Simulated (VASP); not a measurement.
# Al15InN16 (a cell with a defect) in VASP: a series of runs, part 2 of 2

VASP 6.6.1.

## 3. Single point, PBE, collinear spin

Input file INCAR:

```
PREC = Accurate
ENCUT = 520
EDIFF = 1E-6
ISMEAR = 0
SIGMA = 0.01
LREAL = Auto
LASPH = True
NELM = 150
ALGO = Normal
ISIF = 2
LWAVE = False
LCHARG = False
ISPIN = 2
MAGMOM = 0 0 0 0 0 0 0 0 0 0 0 0 0 0 0 0.02 0.08 0.02 0.06 0.21 0.07 0.04 0.04 0.02 0.02 0.06 0.09 0.02 0.03 0.03 0.02 0.01
LORBIT = 11
NUPDOWN = 1.0
GGA = PE
NELECT = 137.0
NBANDS = 95
```

Input file KPOINTS:

```
Automatic mesh
0
Gamma
  1 1 1
  0.25 0.25 0.25
```

Input file POSCAR:

```
Al15InN16
1.0
    6.2595139092      0.0000000618      0.0000000000
   -3.1297570081      5.4208980298      0.0000000000
    0.0000000000      0.0000000000     10.0348065900
Al In N
15 1 16
Direct
    0.3325741389      0.1650591115      0.2447010848
    0.3370816438      0.1627640994      0.7533558819
    0.1659062930      0.3349498176      0.9998315658
    0.3351067099      0.6710240422      0.2437987065
    0.1678040385      0.8368093757      0.4993142993
    0.3378130397      0.6741081750      0.7542093732
    0.1624419599      0.8320456942      0.9990735867
    0.8272722443      0.1633642935      0.2449110207
    0.6659299676      0.3340497504      0.4992851509
    0.8262438870      0.1627254532      0.7534508657
    0.6656967689      0.3370601381      0.9991640337
    0.8327400640      0.6670144547      0.2490855564
    0.6687741820      0.8350053162      0.4999739075
    0.8337150252      0.6666520979      0.7490433814
    0.6662205336      0.8319584014      0.9992294262
    0.1631843564      0.3396764985      0.4963392835
    0.3444020767      0.1585919218      0.4337264019
    0.1660070154      0.3322845814      0.1904578377
    0.3308533684      0.1678225165      0.9422348274
    0.1689761631      0.3324471270      0.7112337605
    0.3509913756      0.7022951291      0.4326195373
    0.1649464545      0.8316846162      0.1873772836
    0.3317203466      0.6699943806      0.9423492180
    0.1691869318      0.8325501478      0.6896200605
    0.8013051846      0.1518019726      0.4325316686
    0.6675521468      0.3342862488      0.1878186953
    0.8299374539      0.1686281182      0.9428450973
    0.6683150076      0.3318755587      0.6897644869
    0.8335608998      0.6687043695      0.4400359068
    0.6686239125      0.8306282836      0.1870159171
    0.8310062985      0.6683570045      0.9380107188
    0.6682172343      0.8326512562      0.6903854940
```

Potentials or basis: VASP PAW PBE potentials, release 64 (Al, In_d, N).

Run with:

```
> cat potpaw_PBE.64/Al/POTCAR potpaw_PBE.64/In_d/POTCAR potpaw_PBE.64/N/POTCAR > POTCAR
> mpirun -np 1 vasp_std > vasp.out
```

OUTCAR:

```text
PREC = Accurate
   ENCUT = 520
   EDIFF = 1E-6
   ISMEAR = 0
   LREAL = Auto
   LASPH = True
   NELM = 150
   ISIF = 2
   ISPIN = 2
   LORBIT = 11
   NUPDOWN = 1.0
   GGA = PE
   NELECT = 137.0

 ion  position               nearest neighbor table
   1  0.333  0.165  0.245-  18 1.89  22 1.90  17 1.90  26 1.90  11 3.06   7 3.06   3 3.06   4 3.10
                             8 3.10   5 3.11  12 3.12   9 3.13  12 3.14  16 3.14   8 3.16   4 3.16
   2  0.337  0.163  0.753-  20 1.88  19 1.90  24 1.90  28 1.91  11 3.04   7 3.05   6 3.06  10 3.06
                             3 3.10   5 3.10   9 3.11  14 3.13  14 3.13  10 3.20   6 3.20  16 3.20
   3  0.166  0.335  1.000-  19 1.89  23 1.91  27 1.91  18 1.91   4 3.05   1 3.06   8 3.07   6 3.07
                            10 3.08   2 3.10  15 3.12  11 3.12   7 3.12   7 3.14  11 3.14  15 3.14
   4  0.335  0.671  0.244-  22 1.88  30 1.90  21 1.90  18 1.91  15 3.04   7 3.05   3 3.05   8 3.08
                             1 3.10  16 3.11  12 3.13  12 3.13   5 3.14  13 3.14   1 3.16   8 3.18
   5  0.168  0.837  0.499-  21 1.85  17 1.87  29 1.91  24 1.91  14 3.09  16 3.10  12 3.10   2 3.10
                             1 3.11   9 3.12  13 3.12   6 3.13   4 3.14  13 3.14   9 3.14  16 3.16
   6  0.338  0.674  0.754-  24 1.89  23 1.89  20 1.90  32 1.90  15 3.04   7 3.05  10 3.06   2 3.06
                             3 3.07  13 3.12  14 3.13   5 3.13  14 3.13  16 3.16   2 3.20  10 3.20
   7  0.162  0.832  0.999-  23 1.88  22 1.89  31 1.90  19 1.91   2 3.05   4 3.05   6 3.05   1 3.06
                            14 3.08  12 3.08  11 3.10  15 3.11   3 3.12   3 3.14  15 3.15  11 3.16
   8  0.827  0.163  0.245-  26 1.88  25 1.89  30 1.90  18 1.92  15 3.05  11 3.06   3 3.07   4 3.08
                             1 3.10  16 3.11  13 3.12   9 3.12  12 3.12  12 3.14   1 3.16   4 3.18
   9  0.666  0.334  0.499-  25 1.85  17 1.87  29 1.91  28 1.91  14 3.09  12 3.09  16 3.10   2 3.11
[... 17 lines left out ...]
  19  0.331  0.168  0.942-   3 1.89   2 1.90  11 1.90   7 1.91
  20  0.169  0.332  0.711-   2 1.88   6 1.90  10 1.91  16 2.16
  21  0.351  0.702  0.433-   5 1.85  13 1.86   4 1.90  16 2.07
  22  0.165  0.832  0.187-   4 1.88   7 1.89   1 1.90  12 1.90
[... 8 lines left out ...]
  31  0.831  0.668  0.938-  15 1.88  14 1.90  11 1.90   7 1.90
  32  0.668  0.833  0.690-  14 1.89  10 1.90   6 1.90  13 1.91

  LATTYP: Found a hexagonal cell.
 ALAT       =     6.2595139092
 C/A-ratio  =     1.6031287310

  Lattice vectors:

 A1 = (   6.2595139092,   0.0000000618,   0.0000000000)
 A2 = (  -3.1297570081,   5.4208980298,   0.0000000000)
 A3 = (   0.0000000000,   0.0000000000,  10.0348065900)

Analysis of symmetry for initial positions (statically):
=====================================================================
 Subroutine PRICEL returns:
 Original cell was already a primitive cell.

 Routine SETGRP: Setting up the symmetry group for a
 hexagonal supercell.

 Subroutine GETGRP returns: Found  1 space group operations
 (whereof  1 operations were pure point group operations)
 out of a pool of 24 trial point group operations.

The static configuration has the point symmetry C_1 .

Analysis of symmetry for dynamics (positions and initial velocities):
=====================================================================
 Subroutine PRICEL returns:
 Original cell was already a primitive cell.

 Routine SETGRP: Setting up the symmetry group for a
 hexagonal supercell.

 Subroutine GETGRP returns: Found  1 space group operations
 (whereof  1 operations were pure point group operations)
 out of a pool of 24 trial point group operations.

The dynamic configuration has the point symmetry C_1 .

Analysis of structural, dynamic, and magnetic symmetry:
=====================================================================
[... 171 lines left out ...]
     AMIX_MAG =   1.60;   BMIX_MAG =  1.00
  volume/ion in A,a.u.               =      10.64        71.81
  Fermi-wavevector in a.u.,A,eV,Ry     =   1.208578  2.283882 19.873501  1.460661
  Thomas-Fermi vector in A             =   2.344182
   LORBIT       =     11    0 simple, 1 ext, 2 COOP (PROOUT), +10 PAW based schemes
   GGA     = PE    functional components
   LHFCALC =     F    Hartree Fock is set to
   AEXX    =    0.0000 exact exchange contribution
   IVDW    =     0    specifies the selected vdW correction
   LEPSILON=     F    determine dielectric tensor
   LRPA    =     F    only Hartree local field effects (RPA)
 spin polarized calculation
 Gauss-broadening in eV      SIGMA  =   0.01
  energy-cutoff  :      520.00
  volume of cell :      340.50
 maximum number of plane-waves:      9148
 NGX is ok and might be reduce to    48
   NGX = 23   NGY = 23   NGZ = 37

 number of electron     136.9999996 magnetization       0.9999608

 Free energy of the ion-electron system (eV)
  ---------------------------------------------------
  ext. energy  EPLUGINS =         0.00000000
  ---------------------------------------------------
  free energy    TOTEN  =      -242.18047512 eV

  energy without entropy =     -242.18047512  energy(sigma->0) =     -242.18047512

 E-fermi :   5.8635     XC(G=0): -10.9300

 val. band max:        5.8095320143   @ k =   0.2500   0.5000   0.2500
 cond. band min:       5.9912875011   @ k =   0.2500   0.5000   0.2500
 fundamental gap:      0.1817554869
 Fermi energy:         5.8635064318

 spin component 1

 k-point     1 :       0.2500    0.2500    0.2500
  band No.  band energies     occupation
      1      -8.4873      1.00000
      2      -8.2699      1.00000
      3      -7.9803      1.00000
      4      -7.8642      1.00000
      5      -7.7936      1.00000
      6      -7.5890      1.00000
[... 487 lines left out ...]
     79      12.9946      0.00000
     80      13.2062      0.00000
 Fermi energy:         5.8635064318

 spin component 2

 k-point     1 :       0.2500    0.2500    0.2500
  band No.  band energies     occupation
      1      -8.4146      1.00000
      2      -8.1478      1.00000
      3      -7.9006      1.00000
      4      -7.7590      1.00000
      5      -7.7314      1.00000
      6      -7.5366      1.00000
[... 487 lines left out ...]
     79      13.0166      0.00000
     80      13.2377      0.00000
 [bands above 80 left out]

------------------------ aborting loop because EDIFF is reached ----------------------------------------

  FORCE on cell =-STRESS in cart. coord.  units (eV):
  Direction    XX          YY          ZZ          XY          YZ          ZX
  --------------------------------------------------------------------------------------
  -------------------------------------------------------------------------------------
  Total        0.0683721     -1.7299880      3.0089997     -1.6577116      0.0112472      0.4376869
  in kB        0.3217131     -8.1401577     14.1583246     -7.8000739      0.0529218      2.0594597
  external PRESSURE =       2.1132933 kB  Pullay stress =       0.0000000 kB

 VOLUME and BASIS-vectors are now :
 -----------------------------------------------------------------------------
  energy-cutoff  :      520.00
  volume of cell :      340.50
      direct lattice vectors                 reciprocal lattice vectors
     6.259513909  0.000000062  0.000000000     0.159756813  0.092235641  0.000000000
    -3.129757008  5.420898030  0.000000000    -0.000000002  0.184471279  0.000000000
     0.000000000  0.000000000 10.034806590     0.000000000  0.000000000  0.099653141

 POSITION                                       TOTAL-FORCE (eV/Angst)
 -----------------------------------------------------------------------------------
      1.56516      0.89477      2.45553         0.225047     -0.015723      0.062559
      1.60056      0.88233      7.55978         0.177708     -0.059227     -0.045155
     -0.00982      1.81573     10.03312        -0.186019     -0.023002      0.007931
     -0.00254      3.63755      2.44647         0.119908     -0.058767      0.090617
     -1.56864      4.53626      5.01052        -0.080649      0.132277     -0.013739
      0.00475      3.65427      7.56835         0.076020     -0.049600     -0.076592
[... 24 lines left out ...]
      3.10990      3.62310      9.41276         0.162555     -0.102021     -0.005766
      1.57672      4.51372      6.92788        -0.175032      0.094047     -0.062922
 -----------------------------------------------------------------------------------
    total drift:                               -0.005035     -0.005983      0.039128

  FREE ENERGIE OF THE ION-ELECTRON SYSTEM (eV)
  ---------------------------------------------------
  free  energy   TOTEN  =      -242.1804751237 eV

  energy  without entropy=     -242.1804751237  energy(sigma->0) =     -242.18047512

 total charge

# of ion       s       p       d       tot
------------------------------------------
    1        0.373   0.428   0.000   0.800
    2        0.374   0.433   0.000   0.806
    3        0.369   0.424   0.000   0.793
    4        0.373   0.427   0.000   0.800
    5        0.375   0.441   0.000   0.816
    6        0.374   0.433   0.000   0.807
[... 24 lines left out ...]
   31        1.231   2.612   0.000   3.842
   32        1.230   2.603   0.000   3.833
--------------------------------------------------
tot         26.151  48.921  10.037  85.108

 magnetization (x)

# of ion       s       p       d       tot
------------------------------------------
    1       -0.000   0.002   0.000   0.002
    2       -0.001  -0.000   0.000  -0.002
    3        0.000  -0.001   0.000  -0.001
    4       -0.000   0.002   0.000   0.001
    5       -0.001   0.000   0.000  -0.000
    6       -0.001  -0.000   0.000  -0.002
[... 24 lines left out ...]
   31        0.000   0.018   0.000   0.019
   32        0.000   0.013   0.000   0.013
--------------------------------------------------
tot          0.002   0.721   0.017   0.739
```

Wall time 6.9 min (1 thread of Intel Xeon 6975P-C (Granite Rapids), shared host); peak memory 0.71 GiB.

What came out:

| Property | Result |
| --- | --- |
| Free energy | -242.1805 eV |
| Largest force | 0.301 eV/Å |
| Net moment | 1.00 μB per cell |
| Site moments | Al +0.00, -0.00 (each value once); In +0.04; N +0.06, +0.02, +0.18, +0.05, +0.04, +0.01 (each value once) μB |
| Valence electrons inside the program's atomic spheres | Al 0.80, 0.81, 0.79, 0.82 (each value once); In 11.74; N 3.83, 3.78, 3.84, 3.85 (each value once) |

Forces on the atoms (eV/Å):
```
Al   0.225 -0.016  0.063
Al   0.178 -0.059 -0.045
Al  -0.186 -0.023  0.008
Al   0.120 -0.059  0.091
Al  -0.081  0.132 -0.014
Al   0.076 -0.050 -0.077
Al  -0.171  0.118  0.025
Al   0.137 -0.003 -0.134
Al  -0.216  0.042 -0.008
Al   0.125 -0.003  0.116
Al  -0.008  0.045  0.044
Al   0.164 -0.125  0.000
Al  -0.104 -0.062  0.040
Al   0.164 -0.066  0.007
Al  -0.042  0.185 -0.033
In   0.119 -0.015 -0.005
N    0.230 -0.194  0.016
N   -0.201  0.142 -0.005
N    0.176 -0.095  0.009
N   -0.261  0.104  0.018
N   -0.040 -0.205 -0.058
N   -0.201  0.075 -0.009
N    0.191 -0.127  0.028
N   -0.184  0.074  0.049
N    0.098  0.129  0.056
N   -0.225  0.113 -0.040
N    0.190 -0.144 -0.082
N   -0.185  0.077 -0.004
N    0.134 -0.083  0.004
N   -0.209  0.101  0.009
N    0.163 -0.102 -0.006
N   -0.175  0.094 -0.063
```

Caveat: the k points lie up to 1.16 Å⁻¹ apart; the cell carries a net charge on a neutralising background, which shifts energy and pressure; the cell is charged against a uniform background, so pressure and absolute levels hang on convention; spin-orbit coupling is left out, which moves the levels of the heavy elements; the total moment is fixed, so each spin has its own Fermi level.

## 4. Single point, PBE

Input file INCAR:

```
ALGO = Normal ; EDIFF = 1E-7
ENCUT = 520 ; GGA = PE
ISIF = 2 ; ISMEAR = -1
LASPH = T ; LCHARG = T
LELF = T ; LREAL = Auto
LVHAR = T ; LWAVE = F
NBANDS = 91 ; NELM = 60
PREC = Accurate ; SIGMA = 0.01
```

Input file KPOINTS:

```
Automatic mesh
0
Gamma
  2 2 2
  0.5 0.5 0.5
```

Input file POSCAR:

```
Al15InN16
1.0
    6.2595139128      0.0000000578      0.0000000000
   -3.1297570064      5.4208980350      0.0000000000
    0.0000000000      0.0000000000     10.0348065929
Al In N
15 1 16
Direct
    0.3354682551      0.1670842980      0.2449691536
    0.3360462520      0.1670566779      0.7535767733
    0.1664356643      0.3356490101      0.9984358002
    0.3367484776      0.6726888119      0.2442597052
    0.1698631412      0.8385090747      0.4982093627
    0.3359514311      0.6725745403      0.7542697389
    0.1649792126      0.8349978094      0.9994781251
    0.8294914916      0.1654974872      0.2443200508
    0.6644073761      0.3331960551      0.4982791281
    0.8303010737      0.1668676283      0.7542155912
    0.6672192928      0.3372969888      0.9993890221
    0.8343168788      0.6682028372      0.2489522405
    0.6673693792      0.8353164382      0.4990743092
    0.8345224998      0.6686191722      0.7481877505
    0.6676784584      0.8346738087      0.9990345757
    0.1629847870      0.3394919796      0.4993224237
    0.3434798743      0.1594878925      0.4319290807
    0.1679812499      0.3340564639      0.1889805952
    0.3332418308      0.1689465205      0.9416210669
    0.1683696029      0.3345059458      0.7096853292
    0.3503412834      0.7009804009      0.4311575875
    0.1658828286      0.8328198619      0.1868571109
    0.3334012423      0.6726218800      0.9421894109
    0.1697880132      0.8348385571      0.6887156778
    0.8014977597      0.1523431386      0.4312020026
    0.6696137351      0.3365602183      0.1867951772
    0.8294980225      0.1687936741      0.9421008846
    0.6681854720      0.3332286439      0.6887436693
    0.8335572667      0.6694318687      0.4395110052
    0.6701145858      0.8321011685      0.1863589814
    0.8324415367      0.6698825472      0.9371182583
    0.6680946872      0.8345334547      0.6897820991
```

Run with:

```
> cat potpaw_PBE.64/Al/POTCAR potpaw_PBE.64/In_d/POTCAR potpaw_PBE.64/N/POTCAR > POTCAR
> mpirun -np 1 vasp_std > vasp.out
```

Wall time 9.5 min (1 thread of Intel Xeon 6975P-C (Granite Rapids), shared host); peak memory 0.55 GiB.

Results (log left out):

- Free energy: -233.1949 eV
- Pressure: 5.4 GPa
- Largest force: 0.339 eV/Å
- Band gap on the k mesh: 4.59 eV

Forces in eV/Å, atoms in the order of the input:
```
Al   0.113 -0.070 -0.082
Al   0.108 -0.073 -0.097
Al  -0.100  0.062 -0.109
Al   0.101 -0.059 -0.060
Al  -0.076  0.100 -0.135
Al   0.101 -0.082 -0.094
Al  -0.105  0.074 -0.098
Al   0.099 -0.054 -0.065
Al  -0.126  0.010 -0.139
Al   0.113 -0.056 -0.093
Al  -0.115  0.058 -0.089
Al   0.107 -0.065 -0.115
Al  -0.117  0.064 -0.070
Al   0.107 -0.072 -0.092
Al  -0.105  0.054 -0.077
In   0.054 -0.028  0.048
N    0.263 -0.156  0.040
N   -0.184  0.116  0.110
N    0.180 -0.099  0.137
N   -0.199  0.112  0.251
N   -0.086 -0.216 -0.022
N   -0.183  0.118  0.095
N    0.182 -0.106  0.081
N   -0.163  0.092  0.105
N    0.148  0.180 -0.021
N   -0.193  0.102  0.097
N    0.190 -0.096  0.085
N   -0.161  0.097  0.105
N    0.175 -0.105  0.149
N   -0.158  0.097  0.068
N    0.175 -0.096  0.071
N   -0.147  0.096  0.015
```

Stress tensor (GPa, compression positive):
```
 5.37 -0.67  0.10
-0.67  4.58 -0.06
 0.10 -0.06  6.30
```

Levels at points of the mesh, in eV from the valence-band top:
| k point | band 67 | band 68 | band 69 | band 70 | band 71 | band 72 |
| --- | --- | --- | --- | --- | --- | --- |
| (0.25, 0.25, 0.25) | -0.54 | -0.38 | -0.26 | 5.25 | 5.40 | 5.88 |

Caveat: the k points lie up to 0.58 Å⁻¹ apart; spin-orbit coupling is left out, which moves the levels of the heavy elements.
